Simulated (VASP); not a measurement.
# KMnF3: cell size against the level of theory, part 2 of 3

How close do the usual functionals, with and without dispersion, come to the cell of KMnF3? The start is a cell from a database of measured crystal structures.

VASP 6.6.1, plane waves and PAW; the level of theory is named at each step.

So far. Step 2 (Relaxation with PBEsol): It ends with forces that vanish by symmetry and a pressure of -0.02 GPa. The volume lies -0.5 % from that of the database's start, which holds the thermal and zero-point expansion of its experiment. The conventional cell has a = 4.183 Å.

### Step 3. Relaxation with LDA

This step: LDA, spin-polarised from a ferromagnetic start (one magnetic atom a cell); plane waves and PAW (K_sv, Mn_pv, F) (VASP 6.6.1).

LDA, the lowest rung, knows the local density alone.

INCAR

```
SYSTEM = KMnF3
PREC = Accurate
ENCUT = 560
EDIFF = 1E-06
NELM = 100
ISMEAR = -1
SIGMA = 0.05
LREAL = .FALSE.
ALGO = Normal
GGA = CA
NBANDS = 33
ISPIN = 2
MAGMOM = 0 4 0 0 0
LASPH = .TRUE.
LMAXMIX = 4
LORBIT = 11
LWAVE = .FALSE.
LCHARG = .FALSE.
KPAR = 2
IBRION = 2
NSW = 60
ISIF = 3
EDIFFG = -0.01
```

POSCAR

```
KMnF3
1.0
    4.1893000000      0.0000000000      0.0000000000
    0.0000000000      4.1893000000      0.0000000000
    0.0000000000      0.0000000000      4.1893000000
K Mn F
1 1 3
Direct
    0.5000000000      0.5000000000      0.5000000000
    0.0000000000      0.0000000000      0.0000000000
    0.5000000000      0.0000000000      0.0000000000
    0.0000000000      0.5000000000      0.0000000000
    0.0000000000      0.0000000000      0.5000000000
```

KPOINTS

```
Automatic mesh
0
Gamma
5 5 5
0 0 0
```

The projector-augmented-wave data sets are K_sv, Mn_pv and F (PBE family, release 64).

Run with:

```sh
mpirun -np 2 vasp_std
```

The program printed:

```text
[banner, memory and clock lines left out]
running    2 mpi-ranks, on    1 nodes
 distrk:  each k-point on    1 cores,    2 groups
 distr:  one band on    1 cores,    1 groups

 POSCAR found type information on POSCAR K MnF
 POSCAR found :  3 types and       5 ions
 [... a notice as in an earlier step ...]

 LDA part: xc-table for (Slater(with rela. corr.)+CA(PZ))
 , standard interpolation
 POSCAR, INCAR and KPOINTS ok, starting setup
 FFT: planning ... GRIDC
 FFT: planning ... GRID_SOFT
 FFT: planning ... GRID
 WAVECAR not read
 entering main loop
       N       E                     dE             d eps       ncg     rms          rms(c)
DAV:   1     0.465046719347E+03    0.46505E+03   -0.23714E+04  1320   0.142E+03
DAV:   2     0.371377810639E+01   -0.46133E+03   -0.43689E+03  1431   0.420E+02
DAV:   3    -0.314747530741E+02   -0.35189E+02   -0.34733E+02  1614   0.121E+02
DAV:   4    -0.329292950251E+02   -0.14545E+01   -0.14444E+01  1921   0.176E+01
DAV:   5    -0.329425330636E+02   -0.13238E-01   -0.13224E-01  1689   0.145E+00    0.157E+01
DAV:   6    -0.306223703885E+02    0.23202E+01   -0.12318E+01  1584   0.268E+01    0.147E+01
DAV:   7    -0.305274371760E+02    0.94933E-01   -0.99661E-01  1518   0.873E+00    0.956E+00
DAV:   8    -0.304889704543E+02    0.38467E-01   -0.13702E-01  1576   0.262E+00    0.491E+00
DAV:   9    -0.304679365042E+02    0.21034E-01   -0.27073E-02  1530   0.149E+00    0.643E-01
DAV:  10    -0.304686983489E+02   -0.76184E-03   -0.73190E-03  1762   0.590E-01    0.203E-01
DAV:  11    -0.304688332008E+02   -0.13485E-03   -0.38861E-04  1490   0.139E-01    0.955E-02
DAV:  12    -0.304688474820E+02   -0.14281E-04   -0.52005E-05  1729   0.576E-02    0.357E-02
DAV:  13    -0.304688492827E+02   -0.18007E-05   -0.82221E-06  1583   0.175E-02    0.174E-02
DAV:  14    -0.304688502314E+02   -0.94873E-06   -0.24102E-06  1365   0.104E-02
   1 F= -.30468850E+02 E0= -.30468849E+02  d E =-.304689E+02  mag=     5.0000
 curvature:   0.00 expect dE= 0.000E+00 dE for cont linesearch  0.000E+00
 trial: gam= 0.00000 g(F)=  0.000E+00 g(S)=  0.129E+00 ort = 0.000E+00 (trialstep = 0.100E+01)
 search vector abs. value=  0.129E+00
 bond charge predicted
       N       E                     dE             d eps       ncg     rms          rms(c)
DAV:   1    -0.324522513105E+02   -0.19834E+01   -0.34395E+01  1564   0.482E+01    0.118E+01
DAV:   2    -0.305992581502E+02    0.18530E+01   -0.60273E+00  1426   0.175E+01    0.711E+00
DAV:   3    -0.305716256612E+02    0.27632E-01   -0.28185E-01  1498   0.429E+00    0.271E+00
DAV:   4    -0.305456727717E+02    0.25953E-01   -0.55208E-02  1763   0.115E+00    0.146E+00
DAV:   5    -0.305386145991E+02    0.70582E-02   -0.11514E-02  2121   0.531E-01    0.671E-01
DAV:   6    -0.305382161414E+02    0.39846E-03   -0.16874E-03  1890   0.289E-01    0.286E-01
DAV:   7    -0.305384146186E+02   -0.19848E-03   -0.48932E-04  1905   0.143E-01    0.447E-02
DAV:   8    -0.305384234837E+02   -0.88651E-05   -0.20470E-05  1555   0.315E-02    0.301E-02
DAV:   9    -0.305384278061E+02   -0.43224E-05   -0.43687E-06  1457   0.153E-02    0.113E-02
DAV:  10    -0.305384278727E+02   -0.66598E-07   -0.63670E-07  1062   0.675E-03
   2 F= -.30538428E+02 E0= -.30538414E+02  d E =-.695776E-01  mag=     4.9999
 trial-energy change:   -0.069578  1 .order   -0.067418   -0.129093   -0.005742
 step:   1.0420(harm=  1.0466)  dis= 0.00000  next Energy=   -30.538549 (dE=-0.697E-01)
 bond charge predicted
       N       E                     dE             d eps       ncg     rms          rms(c)
DAV:   1    -0.305418643887E+02   -0.34366E-02   -0.61832E-02  1553   0.208E+00    0.486E-01
DAV:   2    -0.305387395205E+02    0.31249E-02   -0.94896E-03  1464   0.687E-01    0.277E-01
DAV:   3    -0.305386010057E+02    0.13851E-03   -0.60369E-04  1514   0.211E-01    0.114E-01
DAV:   4    -0.305385566538E+02    0.44352E-04   -0.11262E-04  1767   0.489E-02    0.718E-02
DAV:   5    -0.305385465924E+02    0.10061E-04   -0.19514E-05  2097   0.259E-02    0.322E-02
DAV:   6    -0.305385460938E+02    0.49862E-06   -0.23870E-06  1601   0.125E-02
   3 F= -.30538546E+02 E0= -.30538531E+02  d E =-.696959E-01  mag=     4.9999
 curvature:  -0.52 expect dE=-0.493E-06 dE for cont linesearch -0.493E-06
 trial: gam= 0.00000 g(F)=  0.718E-65 g(S)=  0.952E-06 ort =-0.351E-03 (trialstep = 0.101E+01)
 search vector abs. value=  0.952E-06
 reached required accuracy - stopping structural energy minimisation
```

Elapsed: 23 s, on 2 MPI ranks of Intel Xeon 6975P-C (Granite Rapids), shared host; peak memory 0.38 GiB.

OUTCAR, selected parts (step 3):

```text
The static configuration has the point symmetry O_h .

 Found     10 irreducible k-points:

   NELECT =      43.0000    total number of electrons

 E-fermi :   3.9861

 spin component 1
 k-point     1 :       0.0000    0.0000    0.0000
  band No.  band energies     occupation
    ...
     20       0.7021      1.00000
     21       0.7021      1.00000
     22       0.7021      1.00000
     23       1.5028      1.00000
     24       1.5028      1.00000
     25       4.4961      0.00004
     26       7.9774      0.00000
     27       7.9774      0.00000
     28      10.5681      0.00000
     29      10.5681      0.00000
    ...

 k-point     2 :       0.2000    0.0000    0.0000
  band No.  band energies     occupation
    ...
     20       0.7108      1.00000
     21       0.9479      1.00000
     22       0.9479      1.00000
     23       1.5053      1.00000
     24       1.9695      1.00000
     25       5.1819      0.00000
     26       8.2834      0.00000
     27       8.2989      0.00000
     28      10.5345      0.00000
     29      10.5345      0.00000
    ...

 k-point     3 :       0.4000    0.0000    0.0000
  band No.  band energies     occupation
    ...
     20       0.7250      1.00000
     21       1.3054      1.00000
     22       1.3054      1.00000
     23       1.5089      1.00000
     24       2.4895      1.00000
     25       6.7897      0.00000
     26       8.2529      0.00000
     27       8.8158      0.00000
     28      10.4750      0.00000
     29      10.4750      0.00000
    ...

 k-point     4 :       0.2000    0.2000    0.0000
  band No.  band energies     occupation
    ...
     20       0.9426      1.00000
     21       0.9644      1.00000
     22       1.1218      1.00000
     23       1.7179      1.00000
     24       2.2924      1.00000
     25       5.7385      0.00000
     26       8.5386      0.00000
     27       8.6577      0.00000
     28      10.3031      0.00000
     29      10.5234      0.00000
    ...

  Total        0.0057355      0.0057355      0.0057355     -0.0000000     -0.0000000      0.0000000
  in kB        0.1332950      0.1332950      0.1332950     -0.0000000     -0.0000000      0.0000000
  external PRESSURE =       0.1332950 kB  Pullay stress =       0.0000000 kB

  energy-cutoff  :      560.00
  volume of cell :       68.94
      direct lattice vectors                 reciprocal lattice vectors
     4.100356418  0.000000000 -0.000000000     0.243881238 -0.000000000  0.000000000
     0.000000000  4.100356418  0.000000000    -0.000000000  0.243881238  0.000000000
    -0.000000000 -0.000000000  4.100356418     0.000000000 -0.000000000  0.243881238

 POSITION                                       TOTAL-FORCE (eV/Angst)
 -----------------------------------------------------------------------------------
      2.05018      2.05018      2.05018         0.000000     -0.000000      0.000000
      0.00000      0.00000      0.00000        -0.000000      0.000000      0.000000
      2.05018      0.00000     -0.00000        -0.000000      0.000000      0.000000
      0.00000      2.05018      0.00000        -0.000000      0.000000      0.000000
     -0.00000     -0.00000      2.05018        -0.000000     -0.000000      0.000000
 -----------------------------------------------------------------------------------
    total drift:                                0.000000      0.000000     -0.000000

  FREE ENERGIE OF THE ION-ELECTRON SYSTEM (eV)
  ---------------------------------------------------
  free  energy   TOTEN  =       -30.5385460938 eV

  energy  without entropy=      -30.5385156803  energy(sigma->0) =      -30.53853089

 total charge
# of ion       s       p       d       tot
------------------------------------------
    1        1.949   5.517   0.023   7.489
    2        0.199   6.200   5.022  11.420
    3        1.721   4.346   0.000   6.067
    4        1.721   4.346   0.000   6.067
    5        1.721   4.346   0.000   6.067
--------------------------------------------------
tot          7.309  24.755   5.046  37.110

 magnetization (x)
# of ion       s       p       d       tot
------------------------------------------
    1       -0.000   0.000   0.001   0.000
    2        0.023   0.023   4.474   4.521
    3        0.008   0.074   0.000   0.081
    4        0.008   0.074   0.000   0.081
    5        0.008   0.074   0.000   0.081
--------------------------------------------------
tot          0.046   0.244   4.475   4.765

[... 8 parts as in an earlier step ...]

[... 9 further parts left out ...]
```

The valence top and the conduction bottom belong to opposite spins. The PAW data sets were made with PBE, though LDA sets exist; this is a small mismatch.

Relaxation path:

```csv
step,energy less that of the first step (eV),largest force (eV/Å),pressure (GPa),volume (Å³)
1,0.0000,0.0000,-4.60,73.52
2,-0.0696,0.0000,-0.22,69.12
3,-0.0697,0.0000,0.01,68.94
```

```csv
"conventional cell, symmetrised",before,after,change
a (Å),4.189,4.100,-2.1 %
b (Å),4.189,4.100,-2.1 %
c (Å),4.189,4.100,-2.1 %
volume (Å³/atom),14.70,13.79,-6.2 %
```

The relaxed structure:

```xyz
5
Lattice="4.1004 0.0000 0.0000 0.0000 4.1004 0.0000 0.0000 0.0000 4.1004" Properties=species:S:1:pos:R:3 pbc="T T T"
K     2.0502    2.0502    2.0502
Mn    0.0000    0.0000    0.0000
F     2.0502    0.0000    0.0000
F     0.0000    2.0502    0.0000
F     0.0000    0.0000    2.0502
```

This step gave:

```yaml
free_energy_toten: -30.54 eV
fermi_energy: 3.986 eV
pressure: 0.01333 GPa
moment_of_the_cell_from_the_last_line_of_the_log: 5.000 μB
least_direct_gap_on_the_k_mesh_within_one_spin: 2.993 eV
scf_cycles_over_all_ionic_steps: 30
gap_on_the_k_mesh: 0.8568 eV
```

Spin moment in the PAW sphere by atom:

```csv
atom,spin moment in the PAW sphere (μB)
K1,0.00
Mn2,4.52
F3,0.08
F4,0.08
F5,0.08
```

It ends at 13.79 Å³/atom, -6.2 % from the start, with 0.01 GPa left. The conventional cell has a = 4.100 Å.

### Step 4. Relaxation with PBE

This step: PBE, spin-polarised from a ferromagnetic start (one magnetic atom a cell); plane waves and PAW (K_sv, Mn_pv, F) (VASP 6.6.1).

PBE, the usual starting point, adds the gradient of the density.

Edit INCAR of step 3 so:

```diff
@@ -9,3 +9,3 @@
 ALGO = Normal
-GGA = CA
+GGA = PE
 NBANDS = 33
```

POSCAR is that of step 3.

KPOINTS is that of step 3.

Run with:

```sh
mpirun -np 2 vasp_std
```

The program printed:

```text
[banner, memory and clock lines left out]
running    2 mpi-ranks, on    1 nodes
[...]
LDA part: xc-table for (Slater+PW92), standard interpolation
 POSCAR, INCAR and KPOINTS ok, starting setup
[...]
entering main loop
       N       E                     dE             d eps       ncg     rms          rms(c)
DAV:   1     0.472789175984E+03    0.47279E+03   -0.23866E+04  1320   0.143E+03
DAV:   2     0.596692527628E+01   -0.46682E+03   -0.44190E+03  1438   0.424E+02
DAV:   3    -0.294884074832E+02   -0.35455E+02   -0.35043E+02  1621   0.121E+02
DAV:   4    -0.309586780875E+02   -0.14703E+01   -0.14664E+01  1873   0.177E+01
[...]
DAV:  13    -0.283030142457E+02   -0.17205E-04   -0.19354E-05  1585   0.313E-02    0.194E-02
DAV:  14    -0.283030159563E+02   -0.17107E-05   -0.25590E-06  1322   0.117E-02    0.552E-03
DAV:  15    -0.283030164177E+02   -0.46136E-06   -0.42460E-07   964   0.468E-03
   1 F= -.28303016E+02 E0= -.28303016E+02  d E =-.283030E+02  mag=     5.0000
[...]
DAV:   9    -0.283346385144E+02    0.93843E-06   -0.23504E-06  1298   0.124E-02
   2 F= -.28334639E+02 E0= -.28334639E+02  d E =-.316221E-01  mag=     5.0000
 trial-energy change:   -0.031622  1 .order   -0.032170   -0.059314   -0.005025
 step:   1.0992(harm=  1.0926)  dis= 0.00000  next Energy=   -28.334887 (dE=-0.319E-01)
[...]
N       E                     dE             d eps       ncg     rms          rms(c)
DAV:   1    -0.283427758637E+02   -0.81364E-02   -0.15013E-01  1515   0.319E+00    0.761E-01
DAV:   2    -0.283353385611E+02    0.74373E-02   -0.23075E-02  1561   0.103E+00    0.422E-01
DAV:   3    -0.283350135034E+02    0.32506E-03   -0.15932E-03  1552   0.341E-01    0.162E-01
DAV:   4    -0.283349080469E+02    0.10546E-03   -0.29726E-04  1770   0.816E-02    0.105E-01
DAV:   5    -0.283348826336E+02    0.25413E-04   -0.53967E-05  2107   0.459E-02    0.470E-02
DAV:   6    -0.283348801771E+02    0.24565E-05   -0.55194E-06  1954   0.185E-02    0.204E-02
DAV:   7    -0.283348791734E+02    0.10037E-05   -0.18320E-06  1515   0.780E-03    0.364E-03
DAV:   8    -0.283348790809E+02    0.92468E-07   -0.23329E-07   694   0.367E-03
   3 F= -.28334879E+02 E0= -.28334879E+02  d E =-.318627E-01  mag=     5.0000
[...]
reached required accuracy - stopping structural energy minimisation
```

Run time: 32 s. Hardware: 2 MPI ranks; peak memory 0.44 GiB; 52 s of CPU time.

From OUTCAR (step 4):

```text
  Total       -0.0019355     -0.0019355     -0.0019355      0.0000000     -0.0000000      0.0000000
  in kB       -0.0403125     -0.0403125     -0.0403125      0.0000000     -0.0000000      0.0000000
  external PRESSURE =      -0.0403125 kB  Pullay stress =       0.0000000 kB

 POSITION                                       TOTAL-FORCE (eV/Angst)
 -----------------------------------------------------------------------------------
      2.12645      2.12645      2.12645         0.000000      0.000000      0.000000
      0.00000      0.00000      0.00000        -0.000000      0.000000      0.000000
      2.12645     -0.00000      0.00000        -0.000000      0.000000      0.000000
      0.00000      2.12645      0.00000        -0.000000      0.000000      0.000000
      0.00000      0.00000      2.12645        -0.000000      0.000000      0.000000
 -----------------------------------------------------------------------------------
    total drift:                                0.000000      0.000000     -0.000000

  FREE ENERGIE OF THE ION-ELECTRON SYSTEM (eV)
  ---------------------------------------------------
  free  energy   TOTEN  =       -28.3348790809 eV

  energy  without entropy=      -28.3348790627  energy(sigma->0) =      -28.33487907

 magnetization (x)
# of ion       s       p       d       tot
------------------------------------------
    1       -0.000   0.000   0.000   0.000
    2        0.027   0.023   4.529   4.579
    3        0.006   0.058   0.000   0.065
    4        0.006   0.058   0.000   0.065
    5        0.006   0.058   0.000   0.065
--------------------------------------------------
tot          0.045   0.199   4.530   4.774

[... 2 parts as in an earlier step ...]

[... 2 further parts left out ...]
[key lines of the parts left out:]
E-fermi :   3.2303
```

The steps of the relaxation:

```csv
step,energy less that of the first step (eV),largest force (eV/Å),pressure (GPa),volume (Å³)
1,0.0000,0.0000,3.12,73.52
2,-0.0316,0.0000,0.25,76.61
3,-0.0319,0.0000,0.00,76.92
```

```csv
"conventional cell, symmetrised",before,after,change
a (Å),4.189,4.253,+1.5 %
b (Å),4.189,4.253,+1.5 %
c (Å),4.189,4.253,+1.5 %
volume (Å³/atom),14.70,15.38,+4.6 %
```

The relaxed structure:

```xyz
5
Lattice="4.2529 0.0000 0.0000 0.0000 4.2529 0.0000 0.0000 0.0000 4.2529" Properties=species:S:1:pos:R:3 pbc="T T T"
K     2.1264    2.1264    2.1264
Mn    0.0000    0.0000    0.0000
F     2.1264    0.0000    0.0000
F     0.0000    2.1264    0.0000
F     0.0000    0.0000    2.1264
```

Spin moment in the PAW sphere by atom:

```csv
atom,spin moment in the PAW sphere (μB)
K1,0.00
Mn2,4.58
F3,0.07
F4,0.07
F5,0.07
```

It ends at 15.38 Å³/atom, +4.6 % from the start, with 0.00 GPa left. The conventional cell has a = 4.253 Å.

### Step 5. Relaxation with r2SCAN

This step: r2SCAN, spin-polarised from a ferromagnetic start (one magnetic atom a cell); plane waves and PAW (K_sv, Mn_pv, F) (VASP 6.6.1).

r2SCAN adds the kinetic-energy density, costs more than a GGA and is run with LASPH.

Edit INCAR of step 4 so:

```diff
@@ -9,3 +9,4 @@
 ALGO = Normal
-GGA = PE
+METAGGA = R2SCAN
+LASPH = .TRUE.
 NBANDS = 33
@@ -13,3 +14,2 @@
 MAGMOM = 0 4 0 0 0
-LASPH = .TRUE.
 LMAXMIX = 4
```

POSCAR is that of step 4.

KPOINTS is that of step 4.

Run with:

```sh
mpirun -np 2 vasp_std
```

The program printed:

```text
[banner, memory and clock lines left out]
running    2 mpi-ranks, on    1 nodes
[...]
[... a notice as in an earlier step ...]

 LDA part: xc-table for (None), standard interpolation
 POSCAR, INCAR and KPOINTS ok, starting setup
[...]
entering main loop
       N       E                     dE             d eps       ncg     rms          rms(c)
DAV:   1     0.459721106568E+03    0.45972E+03   -0.24183E+04  1320   0.145E+03
DAV:   2    -0.207563378903E+02   -0.48048E+03   -0.45481E+03  1445   0.438E+02
DAV:   3    -0.572137623245E+02   -0.36457E+02   -0.35974E+02  1616   0.125E+02
DAV:   4    -0.589233640845E+02   -0.17096E+01   -0.16899E+01  2009   0.188E+01
[...]
DAV:  16    -0.451055190004E+02   -0.17761E-05   -0.13075E-07   884   0.287E-03    0.214E-03
DAV:  17    -0.451055166737E+02    0.23268E-05   -0.13167E-07   749   0.247E-03    0.642E-04
DAV:  18    -0.451055162333E+02    0.44040E-06   -0.12965E-08   719   0.854E-04
   1 F= -.45105516E+02 E0= -.45105516E+02  d E =-.451055E+02  mag=     5.0000
[...]
N       E                     dE             d eps       ncg     rms          rms(c)
DAV:   1    -0.451067411348E+02   -0.12245E-02   -0.23852E-02  1393   0.131E+00    0.288E-01
DAV:   2    -0.451055859078E+02    0.11552E-02   -0.30388E-03  1477   0.383E-01    0.155E-01
DAV:   3    -0.451056539243E+02   -0.68017E-04   -0.29486E-04  1479   0.143E-01    0.650E-02
DAV:   4    -0.451056229460E+02    0.30978E-04   -0.36466E-05  1712   0.342E-02    0.405E-02
DAV:   5    -0.451056071258E+02    0.15820E-04   -0.71930E-06  1971   0.177E-02    0.161E-02
DAV:   6    -0.451056011869E+02    0.59389E-05   -0.66313E-07  1173   0.637E-03    0.644E-03
DAV:   7    -0.451055994314E+02    0.17555E-05   -0.30063E-07   766   0.371E-03    0.136E-03
DAV:   8    -0.451056002127E+02   -0.78129E-06   -0.11566E-07   683   0.206E-03
   2 F= -.45105600E+02 E0= -.45105600E+02  d E =-.839794E-04  mag=     5.0000
 trial-energy change:   -0.000084  1 .order   -0.000048   -0.000090   -0.000007
 step:   1.0231(harm=  1.0843)  dis= 0.00000  next Energy=   -45.105600 (dE=-0.841E-04)
 reached required accuracy - stopping structural energy minimisation
```

Elapsed: 54 s, on 2 MPI ranks; peak memory 0.46 GiB.

OUTCAR, selected parts (step 5):

```text
  Total       -0.0043251     -0.0043251     -0.0043251     -0.0000000     -0.0000000      0.0000000
  in kB       -0.0944019     -0.0944019     -0.0944019     -0.0000000     -0.0000000      0.0000000
  external PRESSURE =      -0.0944019 kB  Pullay stress =       0.0000000 kB

 POSITION                                       TOTAL-FORCE (eV/Angst)
 -----------------------------------------------------------------------------------
      2.09353      2.09353      2.09353        -0.000000      0.000000      0.000000
      0.00000      0.00000      0.00000         0.000000      0.000000      0.000000
      2.09353     -0.00000      0.00000         0.000000      0.000000     -0.000000
     -0.00000      2.09353     -0.00000        -0.000000      0.000000      0.000000
     -0.00000      0.00000      2.09353         0.000000      0.000000      0.000000
 -----------------------------------------------------------------------------------
    total drift:                                0.000000      0.000000     -0.000000

  FREE ENERGIE OF THE ION-ELECTRON SYSTEM (eV)
  ---------------------------------------------------
  free  energy   TOTEN  =       -45.1056002127 eV

  energy  without entropy=      -45.1056002127  energy(sigma->0) =      -45.10560021

 magnetization (x)
# of ion       s       p       d       tot
------------------------------------------
    1       -0.000  -0.000   0.000  -0.001
    2        0.022   0.022   4.578   4.622
    3        0.007   0.055   0.000   0.062
    4        0.007   0.055   0.000   0.062
    5        0.007   0.055   0.000   0.062
--------------------------------------------------
tot          0.042   0.186   4.578   4.806

[... 2 parts as in an earlier step ...]

[... 2 further parts left out ...]
[key lines of the parts left out:]
E-fermi :   3.5618
```

Little changed from the start: no atom moved by 0.005 Å and no cell edge by 0.1 %.

Spin moment in the PAW sphere by atom:

```csv
atom,spin moment in the PAW sphere (μB)
K1,0.00
Mn2,4.62
F3,0.06
F4,0.06
F5,0.06
```

It ends at 14.68 Å³/atom, -0.2 % from the start, with -0.01 GPa left. The conventional cell has a = 4.187 Å.

(Part 2 of 3 ends here.)

[Lines on the potential files, build, host, timing and source positions are cut from VASP's logs without a mark.]

[Logs are printed without paths, hosts, clocks, repeated set-up lines and the standing remarks that a program may print on its own settings, such as how far it seeks lower states.]

[Hosts, paths, dates, database ids (printed as entryN), source tags and the programs' standing remarks are cut or masked in the printed files.]

[A measured line is paired with the nearest computed mode of its activity, which favours agreement.]

[In band tables of VASP the shares of atoms and orbitals are scaled to a sum of 1 inside the atoms' spheres.]
